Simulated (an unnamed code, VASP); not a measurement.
# Cross-check of SnS between VASP and the unnamed code

Wanted: the spread between two codes on one cell, functional and k mesh. The cell is taken from a series of runs on this material, whose earlier steps may have relaxed, scaled, displaced or heated it; both programs get it as it stands.

Calculated with the unnamed code; plane waves, with VASP 6.6.1 beside it; PBEsol.

### 1. Set-up

It takes space group P6_3/mmc (No. 194, hexagonal). The conventional cell has a = 3.887 Å, b = 3.887 Å, c = 7.287 Å, α = 90.00°, β = 90.00°, γ = 120.00°. Nearest to Sn lie 6 S at 2.89 Å. S has 6 Sn at 2.89 Å nearest. Farther neighbours and most contacts between anions are not listed.

Structure file:

```cif
data_structure
_symmetry_space_group_name_H-M 'P 1'
_symmetry_Int_Tables_number 1
_cell_length_a 3.8867
_cell_length_b 3.8867
_cell_length_c 7.2868
_cell_angle_alpha 90.000
_cell_angle_beta 90.000
_cell_angle_gamma 120.000
_cell_volume 95.33
loop_
_atom_site_label
_atom_site_type_symbol
_atom_site_fract_x
_atom_site_fract_y
_atom_site_fract_z
_atom_site_occupancy
Sn1 Sn 0.00000 0.00000 0.50000 1
Sn2 Sn 0.00000 0.00000 0.00000 1
S3 S 0.66667 0.33333 0.25000 1
S4 S 0.33333 0.66667 0.75000 1
```

### 2. The unnamed code: zone-centre phonons, PBEsol

The unnamed code runs on its PAW soft_1 files.

Second derivatives magnify differences that forces hide, and they need a tight electronic threshold.

The input, input.yaml:

```yaml
crystal:
  lattice:
    - [3.8866978856, 0.0, 0.0]
    - [-1.9433489428, 3.3659791058, 0.0]
    - [0.0, 0.0, 7.286772816]
  atoms:
    - { symbol: Sn, position: [0.0, 0.0, 0.5] }
    - { symbol: Sn, position: [0.0, 0.0, 0.0] }
    - { symbol: S, position: [0.6666666667, 0.3333333333, 0.25] }
    - { symbol: S, position: [0.3333333333, 0.6666666667, 0.75] }
kpoints:
  mp_grid: { grid: [12, 12, 6] }
hamiltonian:
  xc: pbesol
  pseudopotentials: { kind: paw, paw: { folder: soft_1 }, xc_functional: pbe }
scf:
  occupations: { method: methfessel_paxton, width: 0.2 }
output:
  eigenvalues: true
phonons:
  method: dfpt
```

The run is started by

```bash
$ dft run input.yaml --threads 4 --pin off --max-ram 10240MiB --backend cpu --events-out ev --progress --plain --runs-dir out
```

Numbers of over 12 decimals in the logs are rounded to 6 here.

Output:

```text
Engine: dft, x86_64-unknown-linux-gnu
Pseudopotentials: kind: paw
Pseudopotential: Sn, paw, valence charge 14, recommended cutoff 420 eV (normal), soft_1/Sn.paw
Pseudopotential: S, paw, valence charge 6, recommended cutoff 420 eV (normal), soft_1/S.paw
Functional definition: PBEsol
  exchange = pbesol_x
  correlation = pbesol_c
Crystal: 4 atoms, lattice volume = 95.330 Å³
Basis set: ecut = 420 eV, 1885 PW (Γ), exchange–correlation on 54×54×100 points (8 copies of the dense FFT grid, shifted against one another)
Bands: 24, of which v1, the nominal top of the filled ones, is band 20 counted from 1 (19 counted from 0)
Symmetry: 24 space group operations
k-points: 242 of 864 (irreducible under 2 space group operations, time reversal used)
Non-local potential: Sn, projectors of the file, l = 0: 2, l = 1: 2, l = 2: 2, l = 3: 1
Non-local potential: S, projectors of the file, l = 0: 2, l = 1: 2, l = 2: 1
PAW form: soft (Blöchl's): semilocal exchange-correlation on the pseudo side does not see the compensation charge
PAW frozen core: Sn, regenerated for the run's functional, and the local potential with it (the file was generated under x = pbe(κ = 0.804, μ = 0.219515), c = pbe(β = 0.066725))
PAW frozen core: S, regenerated for the run's functional, and the local potential with it (the file was generated under x = pbe(κ = 0.804, μ = 0.219515), c = pbe(β = 0.066725))
PAW one-centre angular grid: Sn, 590 points (default); XC on 64 Gauss nodes
PAW one-centre angular grid: S, 110 points (default); XC on 64 Gauss nodes
Initial density: superposition of atomic densities (chi_scale 0.1, normalization cell, long waves kept (reshape's long-wave potential 0.00 eV rms))
Initial wavefunctions: pseudopotential atomic-orbital guess
Functional: x = pbesol(κ = 0.804, μ = 0.123457), c = pbesol(β = 0.046)
SCF iter   1: F=—  HF=-13671.007149 eV  |F-HF|=—  |Δ(HF+E_count)|=         —  Δρ=1.65e-2  dr2=3.19e-1  ethr=3.10e-3  ⟨swp⟩=6.3  Hψ=27961  notcnv=0
preconditioner: auto → Kerker (q_TF=auto, 2.361 Å⁻¹)  [metal: Δε(μ)=0.090 eV  Ē_g=16.134 eV  σ=0.200 eV  W_gap=0.35  n_scr=22 (ndim 8)  ℏωp=24.1 eV  f_vac=0.000  D(μ)=0.77/eV (n_scr^D=2)]
SCF iter   2: F=—  HF=-13670.959911 eV  |F-HF|=—  |Δ(HF+E_count)|=   4.72e-2  S|Δr|=    0.00e0  Δρ=1.01e-2  dr2=1.11e-1  ethr=7.98e-4  ⟨swp⟩=1.0  Hψ=7746  notcnv=0
SCF iter   3: F=—  HF=-13670.947135 eV  |F-HF|=—  |Δ(HF+E_count)|=   1.28e-2  S|Δr|=    0.00e0  Δρ=2.01e-3  dr2=5.04e-3  ethr=2.77e-4  ⟨swp⟩=2.0  Hψ=6634  notcnv=0
SCF iter   4: F=—  HF=-13670.948113 eV  |F-HF|=—  |Δ(HF+E_count)|=   9.78e-4  S|Δr|=    0.00e0  Δρ=6.19e-4  dr2=4.04e-4  ethr=1.26e-5  ⟨swp⟩=2.7  Hψ=11141  notcnv=0
SCF iter   5: F=—  HF=-13670.948328 eV  |F-HF|=—  |Δ(HF+E_count)|=   2.15e-4  S|Δr|=    0.00e0  Δρ=1.86e-4  dr2=5.90e-5  ethr=1.01e-6  ⟨swp⟩=3.0  Hψ=11207  notcnv=0
SCF iter   6: F=—  HF=-13670.948339 eV  |F-HF|=—  |Δ(HF+E_count)|=   1.12e-5  S|Δr|=    0.00e0  Δρ=5.73e-5  dr2=3.78e-6  ethr=1.48e-7  ⟨swp⟩=3.0  Hψ=10931  notcnv=0
SCF iter   7: F=—  HF=-13670.948339 eV  |F-HF|=—  |Δ(HF+E_count)|=   5.00e-7  S|Δr|=    0.00e0  Δρ=1.11e-5  dr2=1.58e-7  ethr=9.45e-9  ⟨swp⟩=2.2  Hψ=8412  notcnv=0
SCF iter   8: F=—  HF=-13670.948339 eV  |F-HF|=—  |Δ(HF+E_count)|=   6.88e-8  S|Δr|=    0.00e0  Δρ=3.36e-6  dr2=1.73e-8  ethr=3.96e-10  ⟨swp⟩=2.1  Hψ=7903  notcnv=0
SCF iter   9: F=—  HF=-13670.948339 eV  |F-HF|=—  |Δ(HF+E_count)|=   7.77e-9  S|Δr|=    0.00e0  Δρ=7.39e-7  dr2=6.93e-10  ethr=4.33e-11  ⟨swp⟩=2.0  Hψ=8063  notcnv=0
SCF iter  10: F=—  HF=-13670.948339 eV  |F-HF|=—  |Δ(HF+E_count)|=  7.64e-11  S|Δr|=    0.00e0  Δρ=1.87e-7  dr2=4.57e-11  ethr=1.73e-12  ⟨swp⟩=2.0  Hψ=7944  notcnv=0
SCF iter  11: F=-13670.948339 eV  HF=-13670.948339 eV  |F-HF|=3.64e-12  |Δ(HF+E_count)|=  7.28e-12  S|Δr|=    0.00e0  Δρ=3.95e-8  dr2=1.21e-12  ethr=1.00e-12  ⟨swp⟩=7.0  Hψ=29545  notcnv=0
SCF 1 converged in 11 iterations: F = -13670.948339 eV  dr2 = 1.21e-12
  greatest PAW one-centre occupation: 0.993 electrons in one spin orbital (limit 2), on the Sn atom at site 0 (counted from 0), in its partial waves of l = 2
DFPT response loops at Γ: preconditioner auto → Kerker (q_TF=auto, 2.361 Å⁻¹) (partly filled bands, converged f_vac=0.000); β = 1.00, the filter's whole step (`scf.mixing.beta` (0.50) is not read by the response loops under this deck's `scf.mixing.preconditioner`; to damp them name `kerker` or `kerker_dos`, under which they read `scf.mixing.beta`, and type it under 1.00, their step now; both keys bind the ground state too); Broyden in place of MSR1
SCF converged after 11 iterations
Stability not checked: this state was not tested for a lower state beside it, because cold or Methfessel-Paxton smearing, or corrected tetrahedra, fill the levels in a way that the test cannot read (fill_not_monotonic; see scf.lower_state_search)
Free energy (F): -13670.948339 eV
Harris-Foulkes:  -13670.948339 eV  (|F-HF|=3.64e-12)
Internal energy: -13670.948208 eV  (E = F + TS)
E sigma→0 (E₀):  -13670.948307 eV
Entropy (-TS):   -0.000131 eV (-0.033 meV/atom)
Fermi energy:    9.108725 eV
Step filling:    the computed levels leave a gap of 0.0213 eV = 0.1 smearing widths at the electron count; against every level under it full and every level over it empty, smearing changes F+E_penalty+E_count by -0.521 meV and its σ→0 estimate by -0.488 meV
--- Per-component energies (eV) ---
  E_band       = -193.592225
  E_kinetic    = 542.244054
  E_local      = -2433.621887  (includes V_loc(G=0)·N_el)
  E_nonlocal   = 364.252640
  E_hartree    = 1159.853660
  E_xc         = -425.343660
  E_vxc        = -325.431399  (∫ρ·V_xc dr)
  E_paw        = -9772.766175  (= ΣΔE_a)
  E_vpaw       = -660.743533  (= ΣTr[D̂ρ^β])
  E_aug_tail   = 0.000579  (compensation charges beyond the density's cutoff)
  E_ewald      = -3106.260997
  E_core_change = 0.693578  (= ΣΔE_core)
  E_smearing   = -0.000131  (= −TS)
  E_closure    = 0.000000  (closes the sum)
  Σ components = -13670.948339   (vs F -13670.948339, Δ=0.00e0)
--- Band table (eV; the first three rows and the last of 242) ---
  k-point 0: bands = [... 16 lower, 6.6363, 6.9302, 6.9302, 9.2139, 10.3231, 12.1114, 12.1114, 12.4671]
  k-point 1: bands = [... 16 lower, 6.6572, 6.9121, 6.9121, 8.9333, 10.5669, 12.0958, 12.0958, 12.3864]
  k-point 2: bands = [... 16 lower, 6.7965, 6.8612, 6.8612, 8.3458, 11.0532, 12.0779, 12.0779, 12.2289]
  k-point 241: bands = [... 16 lower, 5.4647, 5.4647, 7.3059, 7.3059, 9.4595, 9.4595, 12.3330, 12.3330]
--- Phonons (Γ-DFPT): 4 representative perturbations + reference, on 242 of 864 k-points (Σ response iterations 12) ---
  k mesh reduced under 2 symmetry operations, with k and −k counted as one. Each operation leaves every solved perturbation unchanged. A smaller set is not used because it would not reduce the number of displacements times k-points to solve
  ASR residual: 6.266e-5 → 0.000e0 eV/Å²; symmetrization residual: 7.938e-6 eV/Å²
  ASR residual per site (eV/Å²): 6.27e-5 6.27e-5 1.67e-5 1.67e-5
  Γ frequencies (cm⁻¹): -92.98 0.00 0.00 0.00 44.02 44.02 104.23 104.23 160.61 160.93 160.93 208.18
  non-analytic LO–TO correction: not included (Born effective charges unavailable; polar crystals: no LO–TO splitting at Γ)
```

The job ended after 22 s (4 threads of AMD EPYC 9B45 (Zen 5), shared host; peak memory 1.9 GiB).

The column dr2 measures how far the density is from self-consistency, as an energy; F and HF (Harris–Foulkes) agree once it is small.

(Continued in part 2 of 2.)

[Lines on the potential files, build, host, timing and source positions are cut from VASP's logs without a mark.]

[Logs are printed without paths, hosts, clocks, repeated set-up lines and the standing remarks that a program may print on its own settings, such as how far it seeks lower states.]

[Hosts, paths, dates, database ids (printed as entryN), source tags and the programs' standing remarks are cut or masked in the printed files.]

[VASP runs that did not converge can be left out without a line of their own.]
